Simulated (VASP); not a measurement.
# GdIn (Pm-3m) in VASP: a series of runs

GdIn is run at these levels: LDA; tasks: single point.

All numbers are computed with VASP 6.6.1; they aren't measurements. Logs are shortened: lines on timing, memory, paths and dates and some standing lists are left out, and cuts for length are marked.

### 1 The cell of the first run

Symmetry: Pm-3m, No. 221, cubic system. Conventional cell: a = 3.905 Å, b = 3.905 Å, c = 3.905 Å, α = 90.00°, β = 90.00°, γ = 90.00°. Gd (site symmetry m-3m) has 8 In at 3.38 Å and 6 Gd at 3.91 Å within 4.4 Å. In (site symmetry m-3m) has 8 Gd at 3.38 Å and 6 In at 3.91 Å within 4.4 Å.

### 2 Single point, LDA (29.78 Å³/atom)

INCAR reads:

```
SYSTEM = GdIn
ALGO = All
EDIFF = 1E-6
ENCUT = 690
GGA = CA
GGA_COMPAT = .False.
ISEARCH = 1
ISIF = 2
ISMEAR = -1
KPAR = 4
LASPH = .True.
LCHARG = .True.
LMAXMIX = 6
LREAL = .False.
LVHAR = .True.
LWAVE = .False.
NBANDS = 22
NELM = 300
PREC = Accurate
SIGMA = 0.03
```

KPOINTS reads:

```
k-points
0
Gamma
  10 10 10
  0 0 0
```

POSCAR reads:

```
GdIn
1.0
    3.9051171099      0.0000000000      0.0000000000
    0.0000000000      3.9051171099      0.0000000000
    0.0000000000      0.0000000000      3.9051171099
Gd In
1 1
Direct
    0.0000000000      0.0000000000      0.0000000000
    0.5000000000      0.5000000000      0.5000000000
```

Potentials or basis: VASP PAW PBE potentials, release 64 (Gd, In_d).

Started as:

```
> cat potpaw_PBE.64/Gd/POTCAR potpaw_PBE.64/In_d/POTCAR > POTCAR
> mpirun -np 4 vasp_std > vasp.out
```

OUTCAR:

```text
SYSTEM = GdIn
   EDIFF = 1E-6
   ENCUT = 690
   GGA = CA
   ISIF = 2
   ISMEAR = -1
   LASPH = .True.
   LREAL = .False.
   NELM = 300
   PREC = Accurate

 ion  position               nearest neighbor table
   1  0.000  0.000  0.000-   2 3.38   2 3.38   2 3.38   2 3.38   2 3.38   2 3.38   2 3.38   2 3.38

   2  0.500  0.500  0.500-   1 3.38   1 3.38   1 3.38   1 3.38   1 3.38   1 3.38   1 3.38   1 3.38

  LATTYP: Found a simple cubic cell.
 ALAT       =     3.9051171099

  Lattice vectors:

 A1 = (   3.9051171099,   0.0000000000,   0.0000000000)
 A2 = (   0.0000000000,   3.9051171099,   0.0000000000)
 A3 = (   0.0000000000,   0.0000000000,   3.9051171099)

Analysis of symmetry for initial positions (statically):
=====================================================================
 Subroutine PRICEL returns:
 Original cell was already a primitive cell.

 Routine SETGRP: Setting up the symmetry group for a
 simple cubic supercell.

 Subroutine GETGRP returns: Found 48 space group operations
 (whereof 48 operations were pure point group operations)
 out of a pool of 48 trial point group operations.

The static configuration has the point symmetry O_h .

Analysis of symmetry for dynamics (positions and initial velocities):
=====================================================================
 Subroutine PRICEL returns:
 Original cell was already a primitive cell.

 Routine SETGRP: Setting up the symmetry group for a
 simple cubic supercell.

 Subroutine GETGRP returns: Found 48 space group operations
 (whereof 48 operations were pure point group operations)
 out of a pool of 48 trial point group operations.

The dynamic configuration has the point symmetry O_h .

 Subroutine INISYM returns: Found 48 space group operations
 (whereof 48 operations are pure point group operations),
 and found     1 'primitive' translations

----------------------------------------------------------------------------------------

                                     Primitive cell

  volume of cell :      59.5528

  direct lattice vectors                    reciprocal lattice vectors
     3.905117110  0.000000000  0.000000000     0.256074267  0.000000000  0.000000000
     0.000000000  3.905117110  0.000000000     0.000000000  0.256074267  0.000000000
     0.000000000  0.000000000  3.905117110     0.000000000  0.000000000  0.256074267

  length of vectors
     3.905117110  3.905117110  3.905117110     0.256074267  0.256074267  0.256074267

  position of ions in fractional coordinates (direct lattice)
     0.000000000  0.000000000  0.000000000
     0.500000000  0.500000000  0.500000000

  ion indices of the primitive-cell ions
   primitive index   ion index
                 1           1
                 2           2

----------------------------------------------------------------------------------------

 KPOINTS: k-points

Automatic generation of k-mesh.
 Grid dimensions read from file:
 generate k-points for:   10   10   10

 Generating k-lattice:

  Cartesian coordinates                     Fractional coordinates (reciprocal lattice)
     0.025607427  0.000000000  0.000000000     0.100000000  0.000000000  0.000000000
     0.000000000  0.025607427  0.000000000     0.000000000  0.100000000  0.000000000
     0.000000000  0.000000000  0.025607427     0.000000000  0.000000000  0.100000000

  Length of vectors
     0.025607427  0.025607427  0.025607427

  Shift w.r.t. Gamma in fractional coordinates (k-lattice)
     0.000000000  0.000000000  0.000000000

 Subroutine IBZKPT returns following result:
 ===========================================

 Found     56 irreducible k-points:

 Following reciprocal coordinates:
            Coordinates               Weight
  0.000000  0.000000  0.000000      1.000000
  0.100000  0.000000  0.000000      6.000000
  0.200000  0.000000  0.000000      6.000000
  0.300000  0.000000  0.000000      6.000000
  0.400000  0.000000  0.000000      6.000000
  0.500000  0.000000  0.000000      3.000000
[... 16 lines left out ...]
  0.200000  0.100000  0.100000     24.000000
  0.300000  0.100000  0.100000     24.000000
 [... further k-points ...]
   k-points           NKPTS =     56   k-points in BZ     NKDIM =     56   number of bands    NBANDS=     22
   number of dos      NEDOS =    301   number of ions     NIONS =      2
   total plane-waves  NPLWV =  46656
   dimension x,y,z NGX =    36 NGY =   36 NGZ =   36
   dimension x,y,z NGXF=    72 NGYF=   72 NGZF=   72
   ions per type =               1   1
   NGX,Y,Z   is equivalent  to a cutoff of  15.33, 15.33, 15.33 a.u.
   NGXF,Y,Z  is equivalent  to a cutoff of  30.65, 30.65, 30.65 a.u.
 SYSTEM =  GdIn
   PREC   = accura    normal or accurate (medium, high low for compatibility)
   ISTART =      0    job   : 0-new  1-cont  2-samecut
   ICHARG =      2    charge: 1-file 2-atom 10-const
   ISPIN  =      1    spin polarized calculation?
   LNONCOLLINEAR =      F non collinear calculations
   LSORBIT =      F    spin-orbit coupling
   LASPH  =      T    aspherical Exc in radial PAW
   ENCUT  =  690.0 eV  50.71 Ry    7.12 a.u.   8.36  8.36  8.36*2*pi/ulx,y,z
   NELM   =    300;   NELMIN=  2; NELMDL= -5     # of ELM steps
   EDIFF  = 0.1E-05   stopping-criterion for ELM
   LREAL  =      F    real-space projection
   EDIFFG = 0.1E-04   stopping-criterion for IOM
   NSW    =      0    number of steps for IOM
   IBRION =     -1    ionic relax: 0-MD 1-quasi-New 2-CG
   NFREE  =      0    steps in history (QN), initial steepest desc. (CG)
   ISIF   =      2    stress and relaxation
   ISYM   =      2    0-nonsym 1-usesym 2-fastsym
   POTIM  = 0.5000    time-step for ionic-motion
   TEBEG  =    0.0;   TEEND  =   0.0 temperature during run
   PSTRESS=    0.0 pullay stress
   NELECT =      31.0000    total number of electrons
   NUPDOWN=      -1.0000    fix difference up-down
   EMIN   =  10.00;   EMAX   =-10.00  energy-range for DOS
   EFERMI =   0.00;   METHOD = LEGACY
   ISMEAR =    -1;   SIGMA  =   0.03  broadening in eV -4-tet -1-fermi 0-gaus
   EFERMI_NEDOS =   21; number of points for ismear=-14 and -15
   IALGO  =     58    algorithm
   IMIX   =      4    mixing-type and parameters
     AMIX     =   0.40;   BMIX     =  1.00
     AMIX_MAG =   1.60;   BMIX_MAG =  1.00
  volume/ion in A,a.u.               =      29.78       200.94
  Fermi-wavevector in a.u.,A,eV,Ry     =   1.316926  2.488629 23.596499  1.734294
  Thomas-Fermi vector in A             =   2.447003
   LORBIT       =      0    0 simple, 1 ext, 2 COOP (PROOUT), +10 PAW based schemes
   GGA     = CA    functional components
   LHFCALC =     F    Hartree Fock is set to
   AEXX    =    0.0000 exact exchange contribution
   IVDW    =     0    specifies the selected vdW correction
   LEPSILON=     F    determine dielectric tensor
   LRPA    =     F    only Hartree local field effects (RPA)
 non-spin polarized calculation
  energy-cutoff  :      690.00
  volume of cell :       59.55
 maximum number of plane-waves:      2477
 NGX is ok and might be reduce to    36
   NGX = 17   NGY = 17   NGZ = 17

 number of electron      31.0000002 magnetization

 Free energy of the ion-electron system (eV)
  ---------------------------------------------------
  ext. energy  EPLUGINS =         0.00000000
  ---------------------------------------------------
  free energy    TOTEN  =        -9.04778429 eV

  energy without entropy =       -8.85803693  energy(sigma->0) =       -8.95291061

 E-fermi :   4.4287     XC(G=0): -10.3168

 val. band max:        4.4283596308   @ k =   0.3000   0.2000   0.2000
 cond. band min:       4.4285040706   @ k =   0.3000   0.3000   0.0000
 fundamental gap:      0.0001444398
 Fermi energy:         4.4287459355

 k-point     1 :       0.0000    0.0000    0.0000
  band No.  band energies     occupation
      1     -37.6634      2.00000
      2     -15.7650      2.00000
      3     -15.7650      2.00000
      4     -15.7650      2.00000
      5      -9.6681      2.00000
      6      -9.6681      2.00000
[... 14 lines left out ...]
     21       7.7082      0.00000
     22       7.7083      0.00000

 k-point     2 :       0.1000    0.0000    0.0000
  band No.  band energies     occupation
      1     -37.6625      2.00000
      2     -15.7896      2.00000
      3     -15.7634      2.00000
      4     -15.7634      2.00000
      5      -9.6673      2.00000
      6      -9.6588      2.00000
[... 14 lines left out ...]
     21       7.2887      0.00000
     22       7.3676      0.00000

 k-point     3 :       0.2000    0.0000    0.0000
  band No.  band energies     occupation
      1     -37.6600      2.00000
      2     -15.8533      2.00000
      3     -15.7592      2.00000
      4     -15.7592      2.00000
      5      -9.6651      2.00000
      6      -9.6343      2.00000
[... 14 lines left out ...]
     21       6.6725      0.00000
     22       7.3721      0.00000

 k-point     4 :       0.3000    0.0000    0.0000
  band No.  band energies     occupation
      1     -37.6570      2.00000
      2     -15.9305      2.00000
      3     -15.7541      2.00000
      4     -15.7541      2.00000
      5      -9.6623      2.00000
      6      -9.6156      2.00000
[... 14 lines left out ...]
     21       6.1013      0.00000
     22       8.0854      0.00000

 k-point     5 :       0.4000    0.0000    0.0000
  band No.  band energies     occupation
      1     -37.6545      2.00000
      2     -15.9917      2.00000
      3     -15.7500      2.00000
      4     -15.7500      2.00000
      5      -9.6601      2.00000
      6      -9.6178      2.00000
[... 417 lines left out ...]
 k-point    22 :       0.1000    0.1000    0.1000
  band No.  band energies     occupation
      1     -37.6606      2.00000
      2     -15.7903      2.00000
      3     -15.7836      2.00000
      4     -15.7836      2.00000
      5      -9.6531      2.00000
      6      -9.6531      2.00000
[... 14 lines left out ...]
     21       7.3785      0.00000
     22       7.3785      0.00000

 k-point    23 :       0.2000    0.1000    0.1000
  band No.  band energies     occupation
      1     -37.6582      2.00000
      2     -15.8487      2.00000
      3     -15.7820      2.00000
      4     -15.7793      2.00000
      5      -9.6513      2.00000
      6      -9.6290      2.00000
[... 14 lines left out ...]
     21       6.7168      0.00000
     22       7.7469      0.00000

 k-point    24 :       0.3000    0.1000    0.1000
  band No.  band energies     occupation
      1     -37.6552      2.00000
      2     -15.9242      2.00000
      3     -15.7751      2.00000
      4     -15.7740      2.00000
      5      -9.6492      2.00000
      6      -9.6248      2.00000
[... 14 lines left out ...]
     21       6.0837      0.00000
     22       8.2071      0.00000

 [... further k-points ...]

------------------------ aborting loop because EDIFF is reached ----------------------------------------

  FORCE on cell =-STRESS in cart. coord.  units (eV):
  Direction    XX          YY          ZZ          XY          YZ          ZX
  --------------------------------------------------------------------------------------
  -------------------------------------------------------------------------------------
  Total       -2.4556667     -2.4556667     -2.4556667     -0.0000000      0.0000000     -0.0000000
  in kB      -66.0659714    -66.0659714    -66.0659714     -0.0000000      0.0000000     -0.0000000
  external PRESSURE =     -66.0659714 kB  Pullay stress =       0.0000000 kB

 VOLUME and BASIS-vectors are now :
 -----------------------------------------------------------------------------
  energy-cutoff  :      690.00
  volume of cell :       59.55
      direct lattice vectors                 reciprocal lattice vectors
     3.905117110  0.000000000  0.000000000     0.256074267  0.000000000  0.000000000
     0.000000000  3.905117110  0.000000000     0.000000000  0.256074267  0.000000000
     0.000000000  0.000000000  3.905117110     0.000000000  0.000000000  0.256074267

 POSITION                                       TOTAL-FORCE (eV/Angst)
 -----------------------------------------------------------------------------------
      0.00000      0.00000      0.00000         0.000000      0.000000      0.000000
      1.95256      1.95256      1.95256         0.000000      0.000000      0.000000
 -----------------------------------------------------------------------------------
    total drift:                                0.000000      0.000000      0.000000

  FREE ENERGIE OF THE ION-ELECTRON SYSTEM (eV)
  ---------------------------------------------------
  free  energy   TOTEN  =        -9.0477842880 eV

  energy  without entropy=       -8.8580272887  energy(sigma->0) =       -8.95290579
```

It took 97 s on 4 MPI ranks of Intel Xeon Platinum 8259CL at 2.50GHz (Skylake/Cascade Lake), shared host; peak memory 0.36 GiB.

What came out:

* Free energy: -9.0478 eV
* Pressure: -6.6 GPa
* Band gap on the k mesh: zero (an odd number of electrons rules out a gap without spin polarisation)

Levels at points of the mesh, in eV from the Fermi level:
```
           k point  band 14  band 15  band 16  band 17  band 18  band 19
(0.00, 0.00, 0.00)    -0.05    -0.05    -0.05     0.03     0.39     0.39
(0.50, 0.00, 0.00)    -0.03    -0.03     0.02     0.06     0.06     0.90
(0.50, 0.50, 0.00)    -0.04    -0.04     0.03     0.07     0.13     0.13
(0.50, 0.50, 0.50)    -0.02    -0.02    -0.02     0.02     0.02     0.02
```

Caveat: the cell stands under tension; the PAW data sets were made with another functional, which shifts forces and pressure a little; spin-orbit coupling is left out, which moves the levels of the heavy elements; semilocal functionals describe open f shells poorly, which spoils levels, moments and volumes. Spin polarisation is off, so any magnetic state and its effect on volume and gap are missing.

### 3 Single point, LDA (26.41 Å³/atom)

This run uses another cell than the first one, of 26.41 Å³/atom.

INCAR reads:

```
PREC = Accurate
ENCUT = 690
EDIFF = 1E-6
ISMEAR = -1
SIGMA = 0.03
LREAL = F
LASPH = T
NELM = 300
ALGO = All
ISIF = 2
LWAVE = F
LCHARG = F
GGA = CA
NBANDS = 22
GGA_COMPAT = F
LMAXMIX = 6
ISEARCH = 1
KPAR = 4
```

KPOINTS reads:

```
Automatic mesh
0
Gamma
  10 10 10
```

POSCAR reads:

```
GdIn
1.0
    3.7518147964      0.0000000000      0.0000000000
    0.0000000000      3.7518147964      0.0000000000
    0.0000000000      0.0000000000      3.7518147964
Gd In
1 1
Direct
    0.0000000000      0.0000000000      0.0000000000
    0.5000000000      0.5000000000      0.5000000000
```

Potentials or basis: VASP PAW PBE potentials, release 64 (Gd, In_d).

Started as:

```
> cat potpaw_PBE.64/Gd/POTCAR potpaw_PBE.64/In_d/POTCAR > POTCAR
> mpirun -np 4 vasp_std > vasp.out
```

Wall time 54 s (4 MPI ranks of Intel Xeon Platinum 8259CL at 2.50GHz (Skylake/Cascade Lake), shared host); peak memory 0.33 GiB.

The run converged. Its results:

| Property | Result |
| --- | --- |
| Free energy | -9.2509 eV |
| Pressure | -2.5 GPa |
| Band gap on the k mesh | zero (an odd number of electrons rules out a gap without spin polarisation) |

Levels at points of the mesh, in eV from the Fermi level:
| k point | band 12 | band 13 | band 14 | band 15 | band 16 | band 17 | band 18 | band 19 | band 20 | band 21 |
| --- | --- | --- | --- | --- | --- | --- | --- | --- | --- | --- |
| (0.00, 0.00, 0.00) | -0.08 | -0.08 | -0.07 | -0.07 | -0.07 | 0.03 | 0.23 | 0.23 | 3.73 | 3.73 |
| (0.50, 0.00, 0.00) | -0.14 | -0.06 | -0.03 | -0.03 | 0.02 | 0.08 | 0.08 | 0.75 | 1.16 | 1.16 |
| (0.50, 0.50, 0.00) | -0.96 | -0.10 | -0.04 | -0.04 | 0.04 | 0.09 | 0.19 | 0.19 | 0.21 | 3.10 |
| (0.50, 0.50, 0.50) | -2.25 | -2.25 | -0.03 | -0.03 | -0.03 | 0.02 | 0.02 | 0.02 | 0.36 | 5.13 |

Caveat: the PAW data sets were made with another functional, which shifts forces and pressure a little; spin-orbit coupling is left out, which moves the levels of the heavy elements; semilocal functionals describe open f shells poorly, which spoils levels, moments and volumes.
